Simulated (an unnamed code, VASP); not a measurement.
# KRbBr2 in two plane-wave programs

Wanted: the spread between two codes on one cell, functional and k mesh. The cell is invented: As first built, before any earlier steps moved the atoms (in the runner's words): it takes the KRbCl2 structure with some of its atoms replaced by other elements, volume scaled by an estimate. It may not be a known or stable phase. The cell is taken from a series of VASP runs on this material, whose earlier steps may have relaxed, scaled or displaced it; both programs get it as it stands.

Calculated with the unnamed code; plane waves, with VASP 6.6.1 beside it; single point at PBEsol and band structure at PBEsol.

### Step 1. The structure

The structure is trigonal, space group R-3m (No. 166). Conventional cell: a = 4.733 Å, b = 4.733 Å, c = 23.256 Å, α = 90.00°, β = 90.00°, γ = 120.00°. Nearest to Rb lie 6 Br at 3.41 Å. Br has 3 K at 3.30 Å and 3 Rb at 3.41 Å nearest. Nearest to K lie 6 Br at 3.30 Å. As first built, before any earlier steps moved the atoms (in the runner's words): sites of the KRbCl2 structure (space group 166) filled with other elements, volume scaled by an estimate. Farther neighbours and most contacts between anions are not listed.

### Step 2. VASP: single point, PBEsol

With cell and atoms fixed, the geometry can't cause a difference; cores, projectors, grids and the points listed under the comparison can.

Lines of VASP's logs that name or quote its potential files are left out.

INCAR

```
SYSTEM = KRbBr2
PREC = Accurate
ENCUT = 400
EDIFF = 1E-06
NELM = 100
ISMEAR = 0
SIGMA = 0.05
LREAL = .FALSE.
ALGO = Normal
GGA = PS
NBANDS = 22
LORBIT = 11
LWAVE = .FALSE.
LCHARG = .TRUE.
ISIF = 2
LELF = .TRUE.
LVHAR = .TRUE.
```

POSCAR

```
KRbBr2
1.0
    2.3665265569      1.3663149057      7.7519669447
   -2.3665265569      1.3663149057      7.7519669447
    0.0000000000     -2.7326298115      7.7519669447
Rb Br K
1 2 1
Direct
    0.5000000000      0.5000000000      0.5000000000
    0.7459465853      0.7459465853      0.7459465853
    0.2540534147      0.2540534147      0.2540534147
    0.0000000000      0.0000000000      0.0000000000
```

KPOINTS

```
Automatic mesh
0
Gamma
6 6 6
0 0 0
```

Potentials, in the order of the species: Rb_sv, Br and K_sv (PBE family, release 64).

On the command line:

```sh
$ mpirun -np 2 vasp_std
```

Numbers of over 12 decimals in the logs are rounded to 6 here.

Output:

```text
[banner, memory and clock lines left out]
running    2 mpi-ranks, on    1 nodes
 distrk:  each k-point on    2 cores,    1 groups
 distr:  one band on    1 cores,    2 groups

 POSCAR found type information on POSCAR RbBrK
 POSCAR found :  3 types and       4 ions
|                                                                             |
|               ----> ADVICE to this user running VASP <----                  |
|                                                                             |
|     You enforced a specific xc type in the INCAR file but a different       |
|     [... a line on the potential file left out ...]
|     I HOPE YOU KNOW WHAT YOU ARE DOING!                                     |
|                                                                             |

 LDA part: xc-table for (Slater+PW92), standard interpolation
 POSCAR, INCAR and KPOINTS ok, starting setup
 FFT: planning ... GRIDC
 FFT: planning ... GRID_SOFT
 FFT: planning ... GRID
 WAVECAR not read
 entering main loop
       N       E                     dE             d eps       ncg     rms          rms(c)
DAV:   1     0.193694939779E+03    0.19369E+03   -0.11942E+04  1408   0.102E+03
DAV:   2     0.162509989565E+01   -0.19207E+03   -0.18374E+03  1944   0.242E+02
DAV:   3    -0.128881715487E+02   -0.14513E+02   -0.14455E+02  2248   0.640E+01
DAV:   4    -0.131667553342E+02   -0.27858E+00   -0.27808E+00  1972   0.864E+00
DAV:   5    -0.131746131365E+02   -0.78578E-02   -0.78572E-02  2016   0.122E+00    0.419E+00
DAV:   6    -0.128169901517E+02    0.35762E+00   -0.60562E-01  1714   0.308E+00    0.300E+00
DAV:   7    -0.127878334986E+02    0.29157E-01   -0.31380E-01  1738   0.233E+00    0.141E+00
DAV:   8    -0.128042022329E+02   -0.16369E-01   -0.48009E-02  2000   0.107E+00    0.191E-01
DAV:   9    -0.128047343898E+02   -0.53216E-03   -0.16754E-03  1830   0.195E-01    0.111E-01
DAV:  10    -0.128060657859E+02   -0.13314E-02   -0.17906E-03  1720   0.218E-01    0.256E-02
DAV:  11    -0.128060777118E+02   -0.11926E-04   -0.46177E-05  2234   0.325E-02    0.119E-02
DAV:  12    -0.128060943385E+02   -0.16627E-04   -0.13776E-05  1732   0.208E-02    0.351E-03
DAV:  13    -0.128060964410E+02   -0.21025E-05   -0.20491E-06  1530   0.709E-03    0.239E-03
DAV:  14    -0.128060968926E+02   -0.45165E-06   -0.81711E-07  1316   0.537E-03
   1 F= -.12806097E+02 E0= -.12806097E+02  d E =-.175932E-10
```

From OUTCAR (step 2):

```text
ion  position               nearest neighbor table
   1  0.500  0.500  0.500-   3 3.41   3 3.41   2 3.41   2 3.41   3 3.41   2 3.41   4 4.74   4 4.74
                             4 4.74   4 4.74   4 4.74   4 4.74
   2  0.746  0.746  0.746-   4 3.30   4 3.30   4 3.30   1 3.41   1 3.41   1 3.41
   3  0.254  0.254  0.254-   4 3.30   4 3.30   4 3.30   1 3.41   1 3.41   1 3.41
   4  0.000  0.000  0.000-   2 3.30   2 3.30   3 3.30   3 3.30   2 3.30   3 3.30   1 4.74   1 4.74
                             1 4.74   1 4.74   1 4.74   1 4.74

  LATTYP: Found a trigonal (rhomboedric) cell.
 ALAT       =     8.2195046005
 COS(alpha) =     0.8342087724

 Subroutine GETGRP returns: Found 12 space group operations
 (whereof 12 operations were pure point group operations)

The static configuration has the point symmetry D_3d.

 Found     32 irreducible k-points:

   k-points           NKPTS =     32   k-points in BZ     NKDIM =     32   number of bands    NBANDS=     22

   dimension x,y,z NGX =    54 NGY =   54 NGZ =   54
   dimension x,y,z NGXF=   108 NGYF=  108 NGZF=  108

   ENCUT  =  400.0 eV  29.40 Ry    5.42 a.u.  13.40 13.40 13.40*2*pi/ulx,y,z

   NELECT =      32.0000    total number of electrons

 k-points in reciprocal lattice and weights: Automatic mesh
   0.00000000  0.00000000  0.00000000       0.005
   0.16666667  0.00000000  0.00000000       0.028
   0.33333333  0.00000000 -0.00000000       0.028
   0.50000000  0.00000000  0.00000000       0.014
   0.16666667  0.16666667  0.00000000       0.028
   0.33333333  0.16666667 -0.00000000       0.056
   0.50000000  0.16666667  0.00000000       0.056
  -0.33333333  0.16666667  0.00000000       0.056
  -0.16666667  0.16666667  0.00000000       0.028
[...]
-0.33333333  0.50000000  0.33333333       0.028
   0.50000000  0.50000000  0.50000000       0.005

 average (electrostatic) potential at core
       1 -38.2769       2 -64.7684       3 -64.7684       4 -36.5442

 E-fermi :  -1.5723

 k-point     1 :       0.0000    0.0000    0.0000
  band No.  band energies     occupation
    ...
     12      -2.1424      2.00000
     13      -2.1424      2.00000
     14      -1.7804      2.00000
     15      -1.7804      2.00000
     16      -1.7749      2.00000
     17       2.4806      0.00000
     18       4.7893      0.00000
     19       5.4006      0.00000
     20       5.5775      0.00000
     21       5.5775      0.00000
    ...

 k-point     2 :       0.1667    0.0000    0.0000
  band No.  band energies     occupation
    ...
     12      -2.1833      2.00000
     13      -2.1410      2.00000
     14      -2.1219      2.00000
     15      -1.8534      2.00000
     16      -1.8425      2.00000
     17       3.0790      0.00000
     18       4.9368      0.00000
     19       5.2493      0.00000
     20       5.7020      0.00000
     21       6.0158      0.00000
    ...

 k-point     3 :       0.3333    0.0000   -0.0000
  band No.  band energies     occupation
    ...
     12      -2.4975      2.00000
     13      -2.2896      2.00000
     14      -2.1368      2.00000
     15      -2.0135      2.00000
     16      -1.9622      2.00000
     17       4.2308      0.00000
     18       4.6710      0.00000
     19       5.1204      0.00000
     20       6.0107      0.00000
     21       6.6817      0.00000
    ...

  Total        0.0009285      0.0009285     -0.0090979      0.0000000      0.0000000      0.0000000
  in kB        0.0098913      0.0098913     -0.0969229      0.0000000      0.0000000      0.0000000
  external PRESSURE =      -0.0257134 kB  Pullay stress =       0.0000000 kB

  energy-cutoff  :      400.00
  volume of cell :      150.39
      direct lattice vectors                 reciprocal lattice vectors
     2.366526557  1.366314906  7.751966945     0.211280114  0.121982616  0.042999839
    -2.366526557  1.366314906  7.751966945    -0.211280114  0.121982616  0.042999839
     0.000000000 -2.732629811  7.751966945     0.000000000 -0.243965232  0.042999839

 POSITION                                       TOTAL-FORCE (eV/Angst)
 -----------------------------------------------------------------------------------
      0.00000     -0.00000     11.62795         0.000000      0.000000      0.000000
      0.00000     -0.00000     17.34766         0.000000     -0.000000      0.009366
      0.00000     -0.00000      5.90824         0.000000      0.000000     -0.009366
      0.00000      0.00000      0.00000         0.000000     -0.000000      0.000000
 -----------------------------------------------------------------------------------
    total drift:                                0.000000      0.000000      0.000000

  FREE ENERGIE OF THE ION-ELECTRON SYSTEM (eV)
  ---------------------------------------------------
  free  energy   TOTEN  =       -12.8060968926 eV

  energy  without entropy=      -12.8060968926  energy(sigma->0) =      -12.80609689

 total charge
# of ion       s       p       d       tot
------------------------------------------
    1        1.939   5.354   0.025   7.318
    2        1.592   3.282   0.001   4.875
    3        1.592   3.282   0.001   4.875
    4        1.956   5.566   0.025   7.547
--------------------------------------------------
tot          7.079  17.483   0.052  24.614

[... 3 further parts left out ...]
```

The run ends at a pressure of 0.00 GPa, with forces up to 0.0094 eV/Å.

### Step 3. The unnamed code: single point, PBEsol

The unnamed code runs on its default PAW (the set named soft_2) files.

The same cell, functional, mesh and smearing now go to the unnamed code, which takes its cutoff from its data sets.

input.yaml

```yaml
crystal:
  lattice:
    - [2.3665265569, 1.3663149057, 7.7519669447]
    - [-2.3665265569, 1.3663149057, 7.7519669447]
    - [0.0, -2.7326298115, 7.7519669447]
  atoms:
    - { symbol: Rb, position: [0.5, 0.5, 0.5] }
    - { symbol: Br, position: [0.7459465853, 0.7459465853, 0.7459465853] }
    - { symbol: Br, position: [0.2540534147, 0.2540534147, 0.2540534147] }
    - { symbol: K, position: [0.0, 0.0, 0.0] }
hamiltonian:
  xc: pbesol
  pseudopotentials: { kind: paw }
kpoints:
  mp_grid: { grid: [6, 6, 6] }
scf:
  occupations: { method: gaussian, width: 0.05 }
  n_extra_bands: 5
output:
  forces: true
  stress: true
  eigenvalues: true
  write_density: true
  write_potential: true
  elf: true
  volumetric_format: npy
```

On the command line:

```sh
$ dft run input.yaml --threads 2 --pin off --max-ram 4608MiB --backend cpu --events-out ev --progress --plain --runs-dir out
```

Output:

```text
basis.fft_grid_basis auto: the FFT boxes are laid along the combinations [[1, -1, 0], [0, 1, 0], [0, -1, 1]] of the cell's own vectors, 4.733, 8.220 and 4.733 Å long. The dense box has 32×60×32 points. Along the cell's own vectors, as sized, it would have 60×60×60, 3.52 times as many. Of the 12 symmetry operations that the crystal satisfies within crystal.symmetry.tolerance (time reversal apart; of a slab, those that [...]
scf.n_extra_bands = 5 over 16 filled bands (N_el = 32.0): the run solves 21 bands
Engine: dft, aarch64-unknown-linux-gnu
Pseudopotentials: kind: paw
Pseudopotential: Rb, paw, valence charge 9, recommended cutoff 420 eV (normal), Rb.paw
Pseudopotential: Br, paw, valence charge 7, recommended cutoff 420 eV (normal), Br.paw
Pseudopotential: K, paw, valence charge 9, recommended cutoff 420 eV (normal), K.paw
Functional definition: PBEsol
  exchange = pbesol_x
  correlation = pbesol_c
Crystal: 4 atoms, lattice volume = 150.392 Å³
Basis set: ecut = 420 eV, 2935 PW (Γ), FFT grids on a1−a2, a2, −a2+a3, exchange–correlation on 64×120×64 points (8 copies of the dense FFT grid, shifted against one another)
Bands: 21, of which v1, the nominal top of the filled ones, is band 16 counted from 1 (15 counted from 0)
Symmetry: 12 space group operations
Space group: R-3m (ITA 166), of the structure as read, at distance tolerance 5.3e-5 Å
k-points: 32 of 216
Non-local potential: Rb, projectors of the file, l = 0: 3, l = 1: 2, l = 2: 2
Non-local potential: Br, projectors of the file, l = 0: 2, l = 1: 2, l = 2: 2
Non-local potential: K, projectors of the file, l = 0: 3, l = 1: 2, l = 2: 2
PAW form: soft (Blöchl's): semilocal exchange-correlation on the pseudo side does not see the compensation charge
PAW frozen core: Rb, regenerated for the run's functional, and the local potential with it (the file was generated under x = pbe(κ = 0.804, μ = 0.219515), c = pbe(β = 0.066725))
PAW frozen core: Br, regenerated for the run's functional, and the local potential with it (the file was generated under x = pbe(κ = 0.804, μ = 0.219515), c = pbe(β = 0.066725))
PAW frozen core: K, regenerated for the run's functional, and the local potential with it (the file was generated under x = pbe(κ = 0.804, μ = 0.219515), c = pbe(β = 0.066725))
PAW one-centre angular grid: Rb, 110 points (default); XC on 64 Gauss nodes
PAW one-centre angular grid: Br, 110 points (default); XC on 64 Gauss nodes
PAW one-centre angular grid: K, 110 points (default); XC on 64 Gauss nodes
Initial density: superposition of atomic densities (neutral atoms: chi_scale 0, normalization atom), corrected by the library's trained network
Initial wavefunctions: pseudopotential atomic-orbital guess
Functional: x = pbesol(κ = 0.804, μ = 0.123457), c = pbesol(β = 0.046)
SCF iter   1: F=—  HF=-10212.927974 eV  |F-HF|=—  |Δ(HF+E_count)|=         —  Δρ=1.71e-3  dr2=5.01e-3  ethr=1.77e-3  ⟨swp⟩=8.4  Hψ=4091  notcnv=0
preconditioner: auto → Resta (q_TF=auto, 2.108 Å⁻¹)  ε∞=2.5  [insulator: Δε(μ)=4.233 eV  Ē_g=13.225 eV  σ=0.050 eV  W_gap=1.00  n_scr=28 (ndim 8)  ℏωp=16.0 eV  f_vac=0.065  D(μ)=0.00/eV (n_scr^D=0)  ε∞_Penn≈2.5]
SCF iter   2: F=—  HF=-10212.925691 eV  |F-HF|=—  |Δ(HF+E_count)|=   2.28e-3  Δρ=8.55e-4  dr2=1.30e-3  ethr=1.57e-5  ⟨swp⟩=2.2  Hψ=1396  notcnv=0  defer=4
SCF iter   3: F=—  HF=-10212.925616 eV  |F-HF|=—  |Δ(HF+E_count)|=   7.51e-5  Δρ=1.98e-4  dr2=5.02e-5  ethr=4.06e-6  ⟨swp⟩=2.0  Hψ=905  notcnv=0  defer=6
SCF iter   4: F=—  HF=-10212.925620 eV  |F-HF|=—  |Δ(HF+E_count)|=   3.56e-6  Δρ=5.01e-5  dr2=5.94e-6  ethr=1.57e-7  ⟨swp⟩=2.0  Hψ=1090  notcnv=0  defer=6
SCF iter   5: F=—  HF=-10212.925626 eV  |F-HF|=—  |Δ(HF+E_count)|=   5.70e-6  Δρ=1.36e-5  dr2=6.21e-7  ethr=1.86e-8  ⟨swp⟩=2.0  Hψ=832  notcnv=0  defer=6
SCF iter   6: F=-10212.925627 eV  HF=-10212.925627 eV  |F-HF|=5.09e-8  |Δ(HF+E_count)|=   9.41e-7  Δρ=2.80e-6  dr2=2.13e-8  ethr=3.13e-10  ⟨swp⟩=15.3  Hψ=6009  notcnv=0
SCF 1 converged in 6 iterations: F = -10212.925627 eV  dr2 = 2.13e-8
  greatest PAW one-centre occupation: 0.987 electrons in one spin orbital (limit 2), on the K atom at site 3 (counted from 0), in its partial waves of l = 0
SCF converged after 6 iterations
Free energy (F): -10212.925627 eV
Harris-Foulkes:  -10212.925627 eV  (|F-HF|=5.09e-8)
Internal energy: -10212.925627 eV  (E = F + TS)
E sigma→0 (E₀):  -10212.925627 eV
Fermi energy:    3.284114 eV
--- Per-component energies (eV) ---
  E_band       = -239.274423
  E_kinetic    = 715.170800
  E_local      = -1634.779258  (includes V_loc(G=0)·N_el)
  E_nonlocal   = 329.220083
  E_hartree    = 475.735003
  E_xc         = -787.483595
  E_vxc        = -509.736354  (∫ρ·V_xc dr)
  E_paw        = -7736.554247  (= ΣΔE_a)
  E_vpaw       = -90.621207  (= ΣTr[D̂ρ^β])
  E_aug_tail   = -0.000005  (compensation charges beyond the density's cutoff)
  E_ewald      = -1574.650504
  E_core_change = 0.416097  (= ΣΔE_core)
  E_smearing   = -0.000000  (= −TS)
  E_closure    = -0.000000  (closes the sum)
  Σ components = -10212.925627   (vs F -10212.925627, Δ=0.00e0)
--- Forces (eV/Å), atoms counted from 1 ---
  atom   1  Rb    -0.00000000     0.00000000    -0.00000000
  atom   2  Br    -0.00000000    -0.00000000     0.00848324
  atom   3  Br     0.00000000     0.00000000    -0.00848324
  atom   4  K      0.00000000     0.00000000     0.00000000
  max |Σ_I F_I| component: 1.73e-18 eV/Å
--- Stress (GPa, compression-positive) ---
       -0.016964       0.000000      -0.000000
        0.000000      -0.016964       0.000000
       -0.000000       0.000000      -0.027104
  P = ⅓ Tr σ = -0.0203 GPa (-0.203 kbar)
--- Band table (eV; the first three rows and the last of 32) ---
  k-point 0: bands = [... 12 lower, 0.7887, 1.1495, 1.1495, 1.1550, 5.4133, 7.7204, 8.3360, 8.5132, ... 1 higher]
  k-point 1: bands = [... 12 lower, 0.7901, 0.8088, 1.0768, 1.0876, 6.0114, 7.8688, 8.1834, 8.6353, ... 1 higher]
  k-point 2: bands = [... 12 lower, 0.6421, 0.7945, 0.9174, 0.9682, 7.1633, 7.6051, 8.0525, 8.9407, ... 1 higher]
  k-point 31: bands = [... 12 lower, 0.9495, 0.9495, 0.9733, 0.9733, 6.6282, 6.7757, 8.0162, 8.7132, ... 1 higher]
```

Run time: 4.6 s. Hardware: 2 threads of Arm Neoverse V2, shared host; peak memory 0.42 GiB.

Reading the cycles: dr2 is the Hartree energy of the density residual (eV), the measure of convergence; HF is the Harris–Foulkes estimate of the energy, which meets the free energy F at convergence.

The run ends at a pressure of -0.02 GPa, with forces up to 0.0085 eV/Å.

### Step 4. Side by side

Known differences besides the potentials themselves: the cutoff is 420 eV in the unnamed code and 400 eV in VASP; the unnamed code makes its cores anew for this functional, VASP keeps those of its PBE data sets; VASP leaves aspherical gradient terms in its spheres out (LASPH is not set), the unnamed code keeps them. Total energies have different zeros and are not compared.

Compared:

```tsv
quantity	unnamed code	VASP	difference
pressure (GPa)	-0.02	0.00	-0.02
gap on the k mesh (eV)	4.258	4.255	+0.003
```

A gap on the mesh is an upper bound, since the band edges may lie between its points. The unnamed code's pressure holds a Pulay correction of 0.01 GPa; VASP's holds none.

### Step 5. Other set-ups

Further runs change the set-up of one program: the unnamed code's method, potentials or start, or VASP's data sets, cutoff or form of LDA. The table gives the unnamed code less VASP for each quantity, since a change that brings one quantity closer may part another.

```tsv
run	r.m.s. force difference (meV/Å)	pressure (GPa)	gap on the k mesh (eV)
as above	0.36	-0.018	0.0028
The unnamed code's all-electron LAPW method	0.41	-0.021	0.0031
```

The further unnamed-code run took 17 s on 2 threads of Arm Neoverse V2, shared host.

### Step 6. The unnamed code: band structure, PBEsol

The same path points are solved in both programs, so levels can be compared one by one.

The cell is taken from a series of VASP runs on this material, whose earlier steps may have relaxed, scaled or displaced it; both programs get it as it stands.

input.yaml, the sections that differ from step 3:

```yaml
kpoints:
  mp_grid: { grid: [6, 6, 6] }
  band_path:
    path:
      - [0.0, 0.0, 0.0]
      - [0.13333, 0.0, 0.0]
      - [0.3, 0.0, 0.0]
      - [0.46667, 0.0, 0.0]
      - [0.5, 0.03748, -0.03748]
      - [0.5, 0.09993, -0.09993]
      - [0.5, 0.16239, -0.16239]
      - [0.77094, 0.5, 0.22906]
      - [0.66673, 0.5, 0.33327]
      - [0.56252, 0.5, 0.43748]
      - [0.46667, 0.46667, 0.46667]
      - [0.3, 0.3, 0.3]
      - [0.13333, 0.13333, 0.13333]
      - [0.0, 0.0, 0.0]
      - [0.11456, 0.0, -0.11456]
      - [0.20621, 0.0, -0.20621]
      - [0.32078, 0.0, -0.32078]
      - [0.62505, 0.37495, 0.0]
      - [0.57295, 0.42705, 0.0]
      - [0.52084, 0.47916, 0.0]
      - [0.52084, 0.52084, 0.02498]
      - [0.57295, 0.57295, 0.08744]
      - [0.62505, 0.62505, 0.1499]
      - [0.64589, 0.64589, 0.20822]
      - [0.59379, 0.59379, 0.31243]
      - [0.54168, 0.54168, 0.41663]
      - [0.5, 0.0, 0.0]
      - [0.60421, 0.11456, 0.11456]
      - [0.70842, 0.22913, 0.22913]
      - [0.81262, 0.34369, 0.34369]
    npoints: 1
scf:
  occupations: { method: gaussian, width: 0.05 }
  n_extra_bands: 8
output:
  forces: true
  stress: true
  eigenvalues: true
# crystal, hamiltonian: as in step 3
```

Output:

```text
[...]
Crystal: 4 atoms, lattice volume = 150.392 Å³
Basis set: ecut = 420 eV, 2935 PW (Γ), FFT grids on a1−a3, a2−a3, a3, exchange–correlation on 64×64×120 points (8 copies of the dense FFT grid, shifted against one another)
Bands: 24, of which v1, the nominal top of the filled ones, is band 16 counted from 1 (15 counted from 0)
Symmetry: 12 space group operations
[...]
k-point 0: bands = [... 12 lower, 0.7886, 1.1494, 1.1494, 1.1549, 5.4132, 7.7204, 8.3360, 8.5131, ... 4 higher]
  k-point 1: bands = [... 12 lower, 0.7900, 0.8087, 1.0767, 1.0875, 6.0113, 7.8687, 8.1833, 8.6352, ... 4 higher]
  k-point 2: bands = [... 12 lower, 0.6420, 0.7944, 0.9173, 0.9681, 7.1633, 7.6051, 8.0525, 8.9406, ... 4 higher]
  k-point 31: bands = [... 12 lower, 0.9494, 0.9494, 0.9732, 0.9732, 6.6281, 6.7756, 8.0162, 8.7131, ... 4 higher]
[key lines of the parts left out:]
SCF converged after 6 iterations
Free energy (F): -10212.925627 eV
Fermi energy:    3.284031 eV
P = ⅓ Tr σ = -0.0204 GPa (-0.204 kbar)
```

Wall time 5.5 s (2 threads); peak memory 0.42 GiB.

[end of part 1 of 2]

[Lines on the potential files, build, host, timing and source positions are cut from VASP's logs without a mark.]

[Logs are printed without paths, hosts, clocks, repeated set-up lines and the standing remarks that a program may print on its own settings, such as how far it seeks lower states.]

[Hosts, paths, dates, database ids (printed as entryN), source tags and the programs' standing remarks are cut or masked in the printed files.]
